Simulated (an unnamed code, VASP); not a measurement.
# Ca15C32: VASP beside the unnamed code, part 2 of 2

One calculation is typed for both programs; each brings its own data sets. How far apart do they land? The cell is taken from a series of runs on this material, whose earlier steps may have relaxed, scaled, displaced or heated it; both programs get it as it stands.

VASP 6.6.1 and the unnamed code.

So far. Step 2 (VASP: single point, PBE0 form with 30 % exact exchange): The run ends at a pressure of 5.02 GPa, with forces up to 2.5 eV/Å.

In doubt: the hybrid run may have settled on a false gap or state, so the values of those runs are not to be relied on; a hybrid run on one k-point, which bears on gaps, levels and energies.

### 3. The unnamed code: single point, PBE0 form with 30 % exact exchange

Level of this step: the unnamed code beside VASP: Kohn-Sham DFT, plane waves, PBE0 form with 30 % exact exchange (unnamed code).

The unnamed code runs on its PAW soft_1 files.

The same cell, functional, mesh and smearing now go to the unnamed code.

Input file input.yaml:

```yaml
crystal:
  checkpoint: "../qm1_M1.hrelax.run"
  host: checkpoint
total_charge: -2
basis:
  ecutwfc: 420
  xc_grid: 2
hamiltonian:
  xc: { preset: pbe0, exx: 0.3 }
  pseudopotentials: { kind: paw, paw: { folder: soft_1 } }
kpoints:
  mp_grid: { grid: [1, 1, 1] }
scf:
  occupations: { method: fermi_dirac, width: 0.01 }
  max_iter: 80
output:
  forces: true
  charged_corrections:
    epsilon: [[3.83, 0.0, 0.14], [0.0, 4.3, 0.0], [0.14, 0.0, 4.2]]
    static_epsilon: [[9.28, 0.0, -0.36], [0.0, 8.72, 0.0], [-0.36, 0.0, 9.73]]
    defect_position: [0.789487, 0.57707, 0.9273]
  eigenvalues: true
  eigenstates: { localisation: true }
  populations: true
checkpoint:
  write: "../qm1_M1.hyb.at_qm2.run"
  compress: false
  write_wavefunctions: false
  write_every: 100000
```

Started as:

```sh
$ dft run input.yaml --threads 4 --pin off --max-ram 9420MiB --backend cpu --events-out ev --progress --plain --runs-dir out
```

Numbers of over 12 decimals in the logs are rounded to 6 here.

Output:

```text
crystal.checkpoint: the structure is that of <dir>, a `relax` run, at its step 10: its result, under {"exchange":"pbe","correlation":"pbe","exx":{"coeff":0.3,"omega":null}} at a charge of -1 e; 47 atoms read, 0 with a starting moment; this deck's charge is -2 e; no density is read with it (checkpoint.read); crystal.structure_sha256 for this input is
Engine: dft, aarch64-unknown-linux-gnu
Pseudopotentials: kind: paw
Pseudopotential: Ca, paw, valence charge 10, recommended cutoff 420 eV (normal), soft_1/Ca.paw
Pseudopotential: C, paw, valence charge 4, recommended cutoff 420 eV (normal), soft_1/C.paw
Functional definition: unnamed
  parameter a_1 = 0.3
  exchange = (1 - a_1)*pbe_x + a_1*exact_x
  correlation = pbe_c
Crystal: 47 atoms, lattice volume = 745.955 Å³
Basis set: ecut = 420 eV, 14601 PW (Γ), exchange–correlation on 160×128×160 points (8 copies of the dense FFT grid, shifted against one another)
Bands: 187, of which v1, the nominal top of the filled ones, is band 140 counted from 1 (139 counted from 0)
Symmetry: 1 space group operations
Space group: P1 (ITA 1), of the structure as read, at distance tolerance 9.1e-5 Å
k-points: 1
Non-local potential: Ca, projectors of the file, l = 0: 3, l = 1: 2, l = 2: 2
Non-local potential: C, projectors of the file, l = 0: 2, l = 1: 2, l = 2: 1
PAW form: soft (Blöchl's): semilocal exchange-correlation on the pseudo side does not see the compensation charge
PAW frozen core: Ca, regenerated for the run's functional, and the local potential with it (the file was generated under x = pbe(κ = 0.804, μ = 0.219515), c = pbe(β = 0.066725))
PAW frozen core: C, regenerated for the run's functional, and the local potential with it (the file was generated under x = pbe(κ = 0.804, μ = 0.219515), c = pbe(β = 0.066725))
PAW one-centre angular grid: Ca, 110 points (default); XC on 64 Gauss nodes
PAW one-centre angular grid: C, 110 points (default); XC on 64 Gauss nodes
Initial density: superposition of atomic densities (chi_scale 0.1, normalization cell, long waves kept (reshape's long-wave potential 0.19 eV rms))
Initial wavefunctions: pseudopotential atomic-orbital guess
Functional: x = pbe(κ = 0.804, μ = 0.219515), c = pbe(β = 0.066725), warm-up for x = 0.7 pbe(κ = 0.804, μ = 0.219515) + 0.3 exact, c = pbe(β = 0.066725)
SCF iter   1: F=—  HF=-35279.436491 eV  |F-HF|=—  |Δ(HF+E_count)|=         —  Δρ=8.55e-2  dr2=6.29e1  ethr=1.00e-1  ⟨swp⟩=9.0  Hψ=677  notcnv=0
preconditioner: auto → none  [insulator: Δε(μ)=0.414 eV  Ē_g=9.780 eV  σ=0.010 eV  W_gap=1.00  n_scr=156 (ndim 8)  ℏωp=17.2 eV  f_vac=0.003  D(μ)=0.00/eV (n_scr^D=0)]
SCF iter   2: F=—  HF=-35266.799598 eV  |F-HF|=—  |Δ(HF+E_count)|=    1.26e1  Δρ=3.90e-2  dr2=1.73e1  ethr=2.25e-2  ⟨swp⟩=10.0  Hψ=605  notcnv=0
SCF iter   3: F=—  HF=-35263.643991 eV  |F-HF|=—  |Δ(HF+E_count)|=    3.16e0  Δρ=2.24e-2  dr2=1.13e1  ethr=6.18e-3  ⟨swp⟩=11.0  Hψ=593  notcnv=0
SCF iter   4: F=—  HF=-35264.020882 eV  |F-HF|=—  |Δ(HF+E_count)|=   3.77e-1  Δρ=1.61e-2  dr2=4.54e0  ethr=4.04e-3  ⟨swp⟩=11.0  Hψ=526  notcnv=0
SCF iter   5: F=—  HF=-35263.435667 eV  |F-HF|=—  |Δ(HF+E_count)|=   5.85e-1  Δρ=1.03e-2  dr2=2.46e0  ethr=1.62e-3  ⟨swp⟩=5.0  Hψ=394  notcnv=0  defer=3
SCF iter   6: F=—  HF=-35263.203617 eV  |F-HF|=—  |Δ(HF+E_count)|=   2.32e-1  Δρ=1.83e-2  dr2=7.82e0  ethr=8.78e-4  ⟨swp⟩=11.0  Hψ=527  notcnv=0  recentre
SCF iter   7: F=—  HF=-35263.117659 eV  |F-HF|=—  |Δ(HF+E_count)|=   8.60e-2  Δρ=6.79e-3  dr2=1.06e0  ethr=8.78e-4  ⟨swp⟩=2.0  Hψ=374  notcnv=0
SCF iter   8: F=—  HF=-35263.158548 eV  |F-HF|=—  |Δ(HF+E_count)|=   4.09e-2  Δρ=1.73e-2  dr2=7.24e0  ethr=3.80e-4  ⟨swp⟩=2.0  Hψ=374  notcnv=0  recentre
SCF iter   9: F=—  HF=-35263.101729 eV  |F-HF|=—  |Δ(HF+E_count)|=   5.68e-2  Δρ=6.14e-3  dr2=8.77e-1  ethr=3.80e-4  ⟨swp⟩=2.0  Hψ=374  notcnv=0
iter 10 solved again at ethr=1.13e-6 eV; its pass at ethr=3.13e-4 eV (dr2=3.17e-3 eV) is discarded
[...]
SCF iter  11: F=—  HF=-35263.083359 eV  |F-HF|=—  |Δ(HF+E_count)|=   3.49e-4  Δρ=1.35e-3  dr2=4.28e-2  ethr=1.09e-6  ⟨swp⟩=2.0  Hψ=328  notcnv=0  recentre
SCF iter  12: F=—  HF=-35263.083588 eV  |F-HF|=—  |Δ(HF+E_count)|=   2.29e-4  Δρ=1.86e-3  dr2=8.22e-2  ethr=1.09e-6  ⟨swp⟩=2.0  Hψ=328  notcnv=0
SCF iter  13: F=—  HF=-35263.083331 eV  |F-HF|=—  |Δ(HF+E_count)|=   2.57e-4  Δρ=1.27e-3  dr2=3.80e-2  ethr=1.09e-6  ⟨swp⟩=2.0  Hψ=328  notcnv=0
SCF iter  14: F=—  HF=-35263.083058 eV  |F-HF|=—  |Δ(HF+E_count)|=   2.73e-4  Δρ=3.02e-4  dr2=2.17e-3  ethr=1.09e-6  ⟨swp⟩=2.0  Hψ=328  notcnv=0
SCF iter  15: F=—  HF=-35263.083037 eV  |F-HF|=—  |Δ(HF+E_count)|=   2.11e-5  Δρ=7.23e-5  dr2=1.26e-4  ethr=7.75e-7  ⟨swp⟩=2.0  Hψ=328  notcnv=0
[...]
Frozen-core exchange: fock
SCF iter   1: F=—  HF=-35284.735266 eV  |F-HF|=—  |Δ(HF+E_count)|=         —  Δρ=7.78e-7  dr2=1.02e-8  ethr=2.27e-10  ⟨swp⟩=12.0  Hψ=564  notcnv=0
preconditioner: auto → none  [insulator: Δε(μ)=1.197 eV  Ē_g=12.292 eV  σ=0.010 eV  W_gap=1.00  n_scr=156 (ndim 8)  ℏωp=17.2 eV  f_vac=0.012  D(μ)=0.00/eV (n_scr^D=0)]
SCF iter   2: F=—  HF=-35284.735266 eV  |F-HF|=—  |Δ(HF+E_count)|=   1.77e-8  Δρ=4.53e-7  dr2=5.71e-9  ethr=3.19e-12 (applied; sched 1.00e-12)  ⟨swp⟩=5.0  Hψ=364  notcnv=0
SCF iter   3: F=—  HF=-35284.735266 eV  |F-HF|=—  |Δ(HF+E_count)|=   2.06e-8  Δρ=3.96e-7  dr2=3.42e-9  ethr=3.48e-12 (applied; sched 1.00e-12)  ⟨swp⟩=5.0  Hψ=397  notcnv=0
SCF iter   4: F=—  HF=-35284.735266 eV  |F-HF|=—  |Δ(HF+E_count)|=   2.90e-9  Δρ=2.70e-7  dr2=7.84e-10  ethr=3.17e-12 (applied; sched 1.00e-12)  ⟨swp⟩=5.0  Hψ=362  notcnv=0
SCF iter   5: F=-35284.735266 eV  HF=-35284.735266 eV  |F-HF|=2.91e-11  |Δ(HF+E_count)|=  1.60e-10  Δρ=8.08e-8  dr2=6.77e-11  ethr=2.98e-12 (applied; sched 1.00e-12)  ⟨swp⟩=5.0  Hψ=340  notcnv=0
SCF 5 converged in 5 iterations: F = -35284.735266 eV  dr2 = 6.77e-11
  Residual-converged pass: ⟨swp⟩=4.0  Hψ=405  notcnv=0  max |occ|·‖R‖ = 2.1e-7 eV (tolerance 2.7e-7 eV)  dr2=7.49e-11  dr2_onsite=1.10e-12  max |Δocc| = 0.0e0
hybrid outer 4: dexx = +1.696e-7 eV, tail = 2.93e-10 eV, Δε = 4.63e-5 eV (about 3.02e-6 eV left of the loop's levels), ΔF = 4.50e-4 eV/Å (tail 8.37e-5)
hybrid SCF converged: 4 outer / 43 inner (+20 warm-up), last move |dexx| = 1.70e-7 eV, tail = 2.93e-10 eV
Stability not checked: this state was not tested for a lower state beside it, because the functional holds exact exchange (a hybrid, or Hartree-Fock), whose exchange loop this test does not read (fock_operator; see scf.lower_state_search)
Free energy (F): -35284.735266 eV
Frozen-core exchange: fock
Harris-Foulkes:  -35284.735266 eV  (|F-HF|=2.91e-11)
Internal energy: -35284.735266 eV  (E = F + TS)
E sigma→0 (E₀):  -35284.735266 eV
Fermi energy:    6.380650 eV
--- Per-component energies (eV) ---
  E_band       = -3037.090732
  E_kinetic    = 6539.463532
  E_local      = -15027.838230  (includes V_loc(G=0)·N_el)
  E_nonlocal   = 2132.790720
  E_hartree    = 4789.400453
  E_xc         = -2486.286980
  E_vxc        = -3073.143053  (∫ρ·V_xc dr)
  E_exx        = -991.993572  (= α·E_x^exact, valence–valence)
  E_paw        = -16143.127586  (= ΣΔE_a)
  E_vpaw       = -1203.178100  (= ΣTr[D̂ρ^β])
  E_aug_tail   = 0.000487  (compensation charges beyond the density's cutoff)
  E_ewald      = -14093.879172
  E_core_change = -3.264915  (= ΣΔE_core)
  E_smearing   = -0.000000  (= −TS)
  E_closure    = -0.000002  (closes the sum)
  E_deformation_potential = -27.947707  (in the stress; not in F)
  Σ components = -35284.735266   (vs F -35284.735266, Δ=0.00e0)
--- Forces (eV/Å), atoms counted from 1 ---
  atom   1  Ca    -0.19425152     0.06133714     0.14200425
  atom   2  Ca     0.47966001    -0.05024838    -0.38310107
  atom   3  Ca    -0.03070207    -0.01014804     0.01612229
  atom   4  Ca     0.03888193     0.02020638     0.12327905
  atom   5  Ca    -0.47711781    -0.04856457     0.38239251
  atom   6  Ca     0.20449836     0.06179674    -0.14725193
  atom   7  Ca     0.03083937    -0.00976883    -0.01551861
  atom   8  Ca    -0.04669295     0.01571495    -0.12786848
  atom   9  Ca     0.20663461     0.00974321    -0.10564180
  atom  10  Ca    -0.21246456     0.00954131     0.11041268
  atom  11  Ca     0.00086158     0.00355715     0.00022558
  atom  12  Ca     0.77301584    -0.02954992    -0.29714456
  atom  13  Ca    -0.78010861    -0.02637121     0.29786699
  atom  14  Ca     0.00395802    -0.76490064    -0.00463702
  atom  15  Ca     0.00081625     0.00940195    -0.00014492
  atom  16  C     -0.10561807     0.02976970     0.04700601
  atom  17  C      0.15312964    -0.02391661    -0.14746627
  atom  18  C      0.03719534    -0.03816091    -0.07504536
  atom  19  C     -0.05600201    -0.04430101     0.03997770
  atom  20  C     -0.17866004    -0.09367702     0.13400715
  atom  21  C      0.15274545    -0.04749985    -0.14757695
  atom  22  C      0.00724369    -0.04797617    -0.05489311
  atom  23  C      0.26898842     1.07216588     1.33352187
  atom  24  C      0.05942295    -0.04413019    -0.03133633
[...]
atom  40  C     -0.23951166     0.12458498     0.15235837
  atom  41  C      0.17220312     0.03297803    -0.06185595
  atom  42  C     -0.01157437     0.03963874     0.03585877
  atom  43  C      0.05615568     0.05348695    -0.07614562
  atom  44  C     -0.11093892    -0.04127222     0.08245276
  atom  45  C      0.14773987     0.04633578    -0.03168968
  atom  46  C     -0.05383448     0.04473705     0.07081415
  atom  47  C      2.01040251    -0.74898756     1.58519058
  max |Σ_I F_I| component: 2.89e-6 eV/Å
--- Charged-cell corrections in eV (Makov–Payne, q = -2.000 e, ε = [[3.830, 0.000, 0.140], [0.000, 4.300, 0.000], [0.140, 0.000, 4.200]] of the electrons, [[9.280, 0.000, -0.360], [0.000, 8.720, 0.000], [-0.360, 0.000, 9.730]] with the ions) ---
  F (periodic)     = -35284.735266  (uncorrected; the corrections below are reported, never added to it)
  E_corr1          = +2.114655  (monopole, q²α_M/2ε̄L, of the cell on which ε is isotropic)
  F Makov-Payne    = n/a  (the rows are of the electrons' constant alone; dft place-levels tells what screens the charge)
  no potential alignment in this run, which stands beside a crystal: run the host's input off dft write-host-input, and read the two finished runs by dft place-levels (neither reads a slab, a wire or a sheet, whose cell leaves a vacuum)
--- Band table (eV) ---
  k-point 0: bands = [... 136 lower, 2.9003, 2.9820, 3.1447, 5.7821, 6.9792, 7.7561, 8.0502, 8.5866, ... 43 higher]
--- Löwdin populations: 47 sites ---
  site symbol       q [e]
     0     Ca      8.3541
     1     Ca      8.3768
     2     Ca      8.3630
     3     Ca      8.3753
     4     Ca      8.3767
     5     Ca      8.3541
     6     Ca      8.3630
     7     Ca      8.3753
     8     Ca      8.3605
     9     Ca      8.3605
    10     Ca      8.3663
    11     Ca      8.3637
    12     Ca      8.3639
    13     Ca      8.3690
    14     Ca      8.3675
    15      C      4.7597
    16      C      4.7437
    17      C      4.7247
    18      C      4.6915
    19      C      4.7691
    20      C      4.7104
    21      C      4.7285
    22      C      4.8945
    23      C      4.6930
[...]
39      C      4.7041
    40      C      4.7208
    41      C      4.7381
    42      C      4.7543
    43      C      4.6795
    44      C      4.7530
    45      C      4.7309
    46      C      4.4780
  spilling = 0.011968 (of n_electrons = 280.000000)
```

It took 2 min on 4 threads of Arm Neoverse V2, shared host; peak memory 1.5 GiB.

The column dr2 measures how far the density is from self-consistency, as an energy; F and HF (Harris–Foulkes) agree once it is small.

### 4. Comparison

Known differences besides the potentials themselves: exact exchange at q = 0 is treated differently, which shows on coarse meshes; VASP keeps PBE cores, the unnamed code makes them for the functional; the cutoff is 420 eV in the unnamed code and 520 eV in VASP (PREC = Accurate, projectors in real space); VASP takes a coarser grid for exact exchange (PRECFOCK = Fast). Total energies have different zeros and are not compared.

Compared:

| quantity | unnamed code | VASP | difference |
| --- | --- | --- | --- |
| gap on the k mesh (eV) | 1.197 | 1.293 | -0.096 |

Forces on 8 of the 47 atoms, those with the largest forces and the largest differences (eV/Å; atoms numbered as in POSCAR):

| atom | unnamed code x, y, z | VASP x, y, z |
| --- | --- | --- |
| Ca12 | 0.773, -0.030, -0.297 | 0.766, -0.039, -0.302 |
| Ca13 | -0.780, -0.026, 0.298 | -0.775, -0.037, 0.301 |
| Ca14 | 0.004, -0.765, -0.005 | 0.004, -0.754, -0.005 |
| C23 | 0.269, 1.072, 1.334 | 0.376, 1.181, 1.518 |
| C28 | -0.274, 1.044, -1.339 | -0.385, 1.155, -1.526 |
| C36 | -1.997, -0.689, -1.572 | -1.863, -0.820, -1.343 |
| C43 | 0.056, 0.053, -0.076 | -0.006, -0.145, -0.231 |
| C47 | 2.010, -0.749, 1.585 | 1.884, -0.881, 1.375 |

The forces differ by 121 meV/Å r.m.s., which is 29.0 % of the r.m.s. force of 0.418 eV/Å (both taken over all components). A gap on the mesh is an upper bound, since the band edges may lie between its points. The cell carries a charge of -2 e against a uniform background, so its pressure also hangs on how the neutralising background is counted, and in a defect's cell a gap may be the spacing between its levels.

### 5. Summary of results

```
r.m.s. force difference (single point, PBE0 form with 30 % exact exchange)         : 29 % of the r.m.s. force
difference in gap on the k mesh (single point, PBE0 form with 30 % exact exchange) : -0.096 eV
```

**Reading.** The r.m.s. force difference is 29 % of the r.m.s. force (single point, PBE0 form with 30 % exact exchange), beyond the 3 % picked in this series as the mark of a large difference. By the marks of this series, far apart in the single point, PBE0 form with 30 % exact exchange pair: the r.m.s. force difference, 29 % of the r.m.s. force and the difference in gap on the k mesh, -0.096 eV. What causes the difference of the single point, PBE0 form with 30 % exact exchange pair stays open here. How closely two codes agree says nothing of how well the functional describes the real material.

[Lines on the potential files, build, host, timing and source positions are cut from VASP's logs without a mark.]

[Logs are printed without paths, hosts, clocks, repeated set-up lines and the standing remarks that a program may print on its own settings, such as how far it seeks lower states.]

[Hosts, paths, dates, database ids (printed as entryN), source tags and the programs' standing remarks are cut or masked in the printed files.]

[VASP runs that did not converge can be left out without a line of their own.]
